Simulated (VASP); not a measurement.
# Si (P6/mmm) in VASP: single point with slater exchange, lda correlation

Aim: the single point of Si with slater exchange, lda correlation.

All numbers are computed with VASP 6.6.1; they aren't measurements. Logs are shortened: lines on timing, memory, paths and dates and some standing lists are left out, and cuts for length are marked.

## Step 1: The cell of the first run

Symmetry: P6/mmm, No. 191, hexagonal system. The conventional cell has a = 2.527 Å, b = 2.527 Å, c = 2.373 Å, α = 90.00°, β = 90.00°, γ = 120.00°. Si (site symmetry 6/mmm) has 8 Si at 2.37 to 2.53 Å within 3.1 Å.

This isn't the form of Si at room conditions, which is diamond.

## Step 2: Single point, slater exchange, lda correlation

Contents of POSCAR:

```
Si
1.0
    2.5270000000      0.0000000000      0.0000000000
   -1.2635000000      2.1884461954      0.0000000000
    0.0000000000      0.0000000000      2.3730000000
Si
1
Direct
    0.0000000000      0.0000000000      0.0000000000
```

Contents of INCAR.step1:

```
SYSTEM = Si
PREC = Accurate
ENCUT = 400
EDIFF = 1E-6
ISMEAR = 0
SIGMA = 0.02
LREAL = .FALSE.
LASPH = .TRUE.
NELM = 120
ALGO = Normal
ISIF = 2
LWAVE = .FALSE.
LCHARG = .TRUE.
GGA = LIBXC
LIBXC1 = LDA_X
LIBXC2 = LDA_C_PW
NBANDS = 8
GGA_COMPAT = .FALSE.
NEDOS = 2001
LORBIT = 11
```

Contents of KPOINTS.step1:

```
Automatic mesh
0
G
  6 6 5
  0 0 0
```

Contents of INCAR.step2:

```
SYSTEM = Si
PREC = Accurate
ENCUT = 400
EDIFF = 1E-6
ISMEAR = -5
SIGMA = 0.02
LREAL = .FALSE.
LASPH = .TRUE.
NELM = 120
ALGO = Normal
ISIF = 2
LWAVE = .FALSE.
LCHARG = .FALSE.
GGA = LIBXC
LIBXC1 = LDA_X
LIBXC2 = LDA_C_PW
LORBIT = 11
NBANDS = 8
NEDOS = 2001
ICHARG = 11
GGA_COMPAT = .FALSE.
```

Contents of KPOINTS.step2:

```
Automatic mesh
0
G
  9 9 8
  0 0 0
```

Potentials or basis: VASP PAW PBE potentials, release 64 (Si).

Command:

```
$ cat potpaw_PBE.64/Si/POTCAR > POTCAR
$ cp INCAR.step1 INCAR
$ cp KPOINTS.step1 KPOINTS
$ mpirun -np 1 vasp_std > vasp.out
$ cp INCAR.step2 INCAR
$ cp KPOINTS.step2 KPOINTS
$ mpirun -np 1 vasp_std > vasp.out
```

OUTCAR:

```text
SYSTEM = Si
   PREC = Accurate
   ENCUT = 400
   EDIFF = 1E-6
   ISMEAR = -5
   LREAL = .FALSE.
   LASPH = .TRUE.
   NELM = 120
   ISIF = 2
   GGA = LIBXC
   LORBIT = 11
   ICHARG = 11

 ion  position               nearest neighbor table
   1  0.000  0.000  0.000-

  LATTYP: Found a hexagonal cell.
 ALAT       =     2.5270000000
 C/A-ratio  =     0.9390581717

  Lattice vectors:

 A1 = (   2.5270000000,   0.0000000000,   0.0000000000)
 A2 = (  -1.2635000000,   2.1884461954,   0.0000000000)
 A3 = (   0.0000000000,   0.0000000000,   2.3730000000)

Analysis of symmetry for initial positions (statically):
=====================================================================
 Subroutine PRICEL returns:
 Original cell was already a primitive cell.

 Routine SETGRP: Setting up the symmetry group for a
 hexagonal supercell.

 Subroutine GETGRP returns: Found 24 space group operations
 (whereof 24 operations were pure point group operations)
 out of a pool of 24 trial point group operations.

The static configuration has the point symmetry D_6h.

Analysis of symmetry for dynamics (positions and initial velocities):
=====================================================================
 Subroutine PRICEL returns:
 Original cell was already a primitive cell.

 Routine SETGRP: Setting up the symmetry group for a
 hexagonal supercell.

 Subroutine GETGRP returns: Found 24 space group operations
 (whereof 24 operations were pure point group operations)
 out of a pool of 24 trial point group operations.

The dynamic configuration has the point symmetry D_6h.

 Subroutine INISYM returns: Found 24 space group operations
 (whereof 24 operations are pure point group operations),
 and found     1 'primitive' translations

----------------------------------------------------------------------------------------

                                     Primitive cell

  volume of cell :      13.1232

  direct lattice vectors                    reciprocal lattice vectors
     2.527000000  0.000000000  0.000000000     0.395726157  0.228472604  0.000000000
    -1.263500000  2.188446195  0.000000000     0.000000000  0.456945207  0.000000000
     0.000000000  0.000000000  2.373000000     0.000000000  0.000000000  0.421407501

  length of vectors
     2.527000000  2.527000000  2.373000000     0.456945207  0.456945207  0.421407501

  position of ions in fractional coordinates (direct lattice)
     0.000000000  0.000000000  0.000000000

  ion indices of the primitive-cell ions
   primitive index   ion index
                 1           1

----------------------------------------------------------------------------------------

 KPOINTS: Automatic mesh

Automatic generation of k-mesh.
 Grid dimensions read from file:
 generate k-points for:    9    9    8

 Generating k-lattice:

  Cartesian coordinates                     Fractional coordinates (reciprocal lattice)
     0.043969573  0.025385845  0.000000000     0.111111111  0.000000000  0.000000000
     0.000000000  0.050771690  0.000000000     0.000000000  0.111111111  0.000000000
     0.000000000  0.000000000  0.052675938     0.000000000  0.000000000  0.125000000

  Length of vectors
     0.050771690  0.050771690  0.052675938

  Shift w.r.t. Gamma in fractional coordinates (k-lattice)
     0.000000000  0.000000000  0.000000000

 TETIRR: Found    656 inequivalent tetrahedra from     3888

 Subroutine IBZKPT returns following result:
 ===========================================

 Found     60 irreducible k-points:

 Following reciprocal coordinates:
            Coordinates               Weight
  0.000000  0.000000  0.000000      1.000000
  0.111111  0.000000  0.000000      6.000000
  0.222222 -0.000000  0.000000      6.000000
  0.333333  0.000000  0.000000      6.000000
  0.444444 -0.000000  0.000000      6.000000
  0.111111  0.111111  0.000000      6.000000
[... 16 lines left out ...]
  0.333333  0.222222  0.125000     24.000000
  0.333333  0.333333  0.125000      4.000000
 [... further k-points ...]
   k-points           NKPTS =     60   k-points in BZ     NKDIM =     60   number of bands    NBANDS=      8
   number of dos      NEDOS =   2001   number of ions     NIONS =      1
   total plane-waves  NPLWV =   4096
   dimension x,y,z NGX =    16 NGY =   16 NGZ =   16
   dimension x,y,z NGXF=    32 NGYF=   32 NGZF=   32
   ions per type =               1
   NGX,Y,Z   is equivalent  to a cutoff of  10.53, 10.53, 11.21 a.u.
   NGXF,Y,Z  is equivalent  to a cutoff of  21.05, 21.05, 22.42 a.u.
 SYSTEM =  Si
   PREC   = accura    normal or accurate (medium, high low for compatibility)
   ISTART =      0    job   : 0-new  1-cont  2-samecut
   ICHARG =     11    charge: 1-file 2-atom 10-const
   ISPIN  =      1    spin polarized calculation?
   LNONCOLLINEAR =      F non collinear calculations
   LSORBIT =      F    spin-orbit coupling
   LASPH  =      T    aspherical Exc in radial PAW
   ENCUT  =  400.0 eV  29.40 Ry    5.42 a.u.   4.12  4.12  3.87*2*pi/ulx,y,z
   NELM   =    120;   NELMIN=  2; NELMDL=  0     # of ELM steps
   EDIFF  = 0.1E-05   stopping-criterion for ELM
   LREAL  =      F    real-space projection
   EDIFFG = 0.1E-04   stopping-criterion for IOM
   NSW    =      0    number of steps for IOM
   IBRION =     -1    ionic relax: 0-MD 1-quasi-New 2-CG
   NFREE  =      0    steps in history (QN), initial steepest desc. (CG)
   ISIF   =      2    stress and relaxation
   ISYM   =      2    0-nonsym 1-usesym 2-fastsym
   POTIM  = 0.5000    time-step for ionic-motion
   TEBEG  =    0.0;   TEEND  =   0.0 temperature during run
   PSTRESS=    0.0 pullay stress
   NELECT =       4.0000    total number of electrons
   NUPDOWN=      -1.0000    fix difference up-down
   EMIN   =  10.00;   EMAX   =-10.00  energy-range for DOS
   EFERMI =   0.00;   METHOD = LEGACY
   ISMEAR =    -5;   SIGMA  =   0.02  broadening in eV -4-tet -1-fermi 0-gaus
   EFERMI_NEDOS =   21; number of points for ismear=-14 and -15
   IALGO  =     38    algorithm
   IMIX   =      4    mixing-type and parameters
     AMIX     =   0.40;   BMIX     =  1.00
     AMIX_MAG =   1.60;   BMIX_MAG =  1.00
  volume/ion in A,a.u.               =      13.12        88.56
  Fermi-wavevector in a.u.,A,eV,Ry     =   1.101747  2.082000 16.515384  1.213846
  Thomas-Fermi vector in A             =   2.238179
   LORBIT       =     11    0 simple, 1 ext, 2 COOP (PROOUT), +10 PAW based schemes
   GGA     = LIBXC    functional components
   LHFCALC =     F    Hartree Fock is set to
   AEXX    =    0.0000 exact exchange contribution
   IVDW    =     0    specifies the selected vdW correction
   LEPSILON=     F    determine dielectric tensor
   LRPA    =     F    only Hartree local field effects (RPA)
 non-spin polarized calculation
 Fermi weights with tetrahedron method with Bloechl corrections
  energy-cutoff  :      400.00
  volume of cell :       13.12
 maximum number of plane-waves:       252

 number of electron       4.0000000 magnetization

 Free energy of the ion-electron system (eV)
  ---------------------------------------------------
  ext. energy  EPLUGINS =         0.00000000
  ---------------------------------------------------
  free energy    TOTEN  =        -5.60678253 eV

  energy without entropy =       -5.60678253  energy(sigma->0) =       -5.60678253

 E-fermi :  11.0825     XC(G=0): -11.5903

 val. band max:       11.1780616263   @ k =   0.2222   0.1111   0.2500
 cond. band min:      10.4915401297   @ k =   0.2222   0.2222   0.1250
 fundamental gap:     -0.6865214965
 Fermi energy:        11.0824730780

 k-point     1 :       0.0000    0.0000    0.0000
  band No.  band energies     occupation
      1      -4.1198      2.00000
      2      18.7349      0.00000
      3      19.8269      0.00000
      4      22.4502      0.00000
      5      22.4502      0.00000
      6      23.8493      0.00000
      7      23.8493      0.00000
      8      29.4862      0.00000

 k-point     2 :       0.1111    0.0000    0.0000
  band No.  band energies     occupation
      1      -3.7472      2.00000
      2      17.3274      0.00000
      3      20.1381      0.00000
      4      20.2765      0.00000
      5      20.4959      0.00000
      6      24.2412      0.00000
      7      26.4450      0.00000
      8      32.5993      0.00000

 k-point     3 :       0.2222   -0.0000    0.0000
  band No.  band energies     occupation
      1      -2.6341      2.00000
      2      13.1524     -0.05233
      3      18.6140      0.00000
      4      19.0913      0.00000
      5      21.0693      0.00000
      6      24.8326      0.00000
      7      30.2290      0.00000
      8      34.5084      0.00000

 k-point     4 :       0.3333    0.0000    0.0000
  band No.  band energies     occupation
      1      -0.7951      2.00000
      2       8.8206      2.07528
      3      17.3486      0.00000
      4      18.2606      0.00000
      5      22.6052      0.00000
      6      26.3580      0.00000
      7      30.9867      0.00000
      8      34.5218      0.00000

 k-point     5 :       0.4444   -0.0000    0.0000
  band No.  band energies     occupation
      1       1.7405      2.00000
      2       4.9918      2.00000
      3      16.7155      0.00000
      4      17.7729      0.00000
      5      24.6338      0.00000
      6      27.8801      0.00000
      7      28.6386      0.00000
      8      32.0285      0.00000
[... 177 lines left out ...]
 k-point    22 :       0.2222    0.2222    0.1250
  band No.  band energies     occupation
      1       0.6867      2.00000
      2       9.9132      2.11202
      3      10.4915      0.93094
      4      19.2330      0.00000
      5      26.7715      0.00000
      6      28.0157      0.00000
      7      28.7867      0.00000
      8      29.6983      0.00000

 k-point    23 :       0.3333    0.2222    0.1250
  band No.  band energies     occupation
      1       3.2001      2.00000
      2       6.4076      2.00000
      3       9.5499      1.82327
      4      21.2750      0.00000
      5      24.6923      0.00000
      6      28.0368      0.00000
      7      28.1472      0.00000
      8      31.8730      0.00000

 k-point    24 :       0.3333    0.3333    0.1250
  band No.  band energies     occupation
      1       5.6550      2.00000
      2       6.2613      2.00000
      3       6.2613      2.00000
      4      22.6822      0.00000
      5      25.2863      0.00000
      6      25.2863      0.00000
      7      31.4512      0.00000
      8      32.7625      0.00000

 [... further k-points ...]

------------------------ aborting loop because EDIFF is reached ----------------------------------------

  FORCE on cell =-STRESS in cart. coord.  units (eV):
  Direction    XX          YY          ZZ          XY          YZ          ZX
  --------------------------------------------------------------------------------------
  -------------------------------------------------------------------------------------
  Total        1.5565953      1.5565953      1.1113122      0.0000000      0.0000000      0.0000000
  in kB      190.0410559    190.0410559    135.6774924      0.0000000      0.0000000      0.0000000
  external PRESSURE =     171.9198681 kB  Pullay stress =       0.0000000 kB

 VOLUME and BASIS-vectors are now :
 -----------------------------------------------------------------------------
  energy-cutoff  :      400.00
  volume of cell :       13.12
      direct lattice vectors                 reciprocal lattice vectors
     2.527000000  0.000000000  0.000000000     0.395726157  0.228472604  0.000000000
    -1.263500000  2.188446195  0.000000000     0.000000000  0.456945207  0.000000000
     0.000000000  0.000000000  2.373000000     0.000000000  0.000000000  0.421407501

 POSITION                                       TOTAL-FORCE (eV/Angst)
 -----------------------------------------------------------------------------------
      0.00000      0.00000      0.00000         0.000000      0.000000      0.000000
 -----------------------------------------------------------------------------------
    total drift:                                0.000000     -0.000000     -0.000000

  FREE ENERGIE OF THE ION-ELECTRON SYSTEM (eV)
  ---------------------------------------------------
  free  energy   TOTEN  =        -5.6067825344 eV

  energy  without entropy=       -5.6067825344  energy(sigma->0) =       -5.60678253

 total charge

# of ion       s       p       d       tot
------------------------------------------
    1        0.784   0.902   0.000   1.686
```

Wall time 5 s (1 thread of Intel Xeon Platinum 8488C (Sapphire Rapids), shared host); peak memory 0.11 GiB.

Results:

```
Valence electrons inside the program's atomic spheres : Si 1.69
```

Caveat: the k points lie up to 0.53 Å⁻¹ apart; the PAW data sets were made with another functional, which shifts forces and pressure a little; tetrahedron occupations give inexact forces and stress in metals.
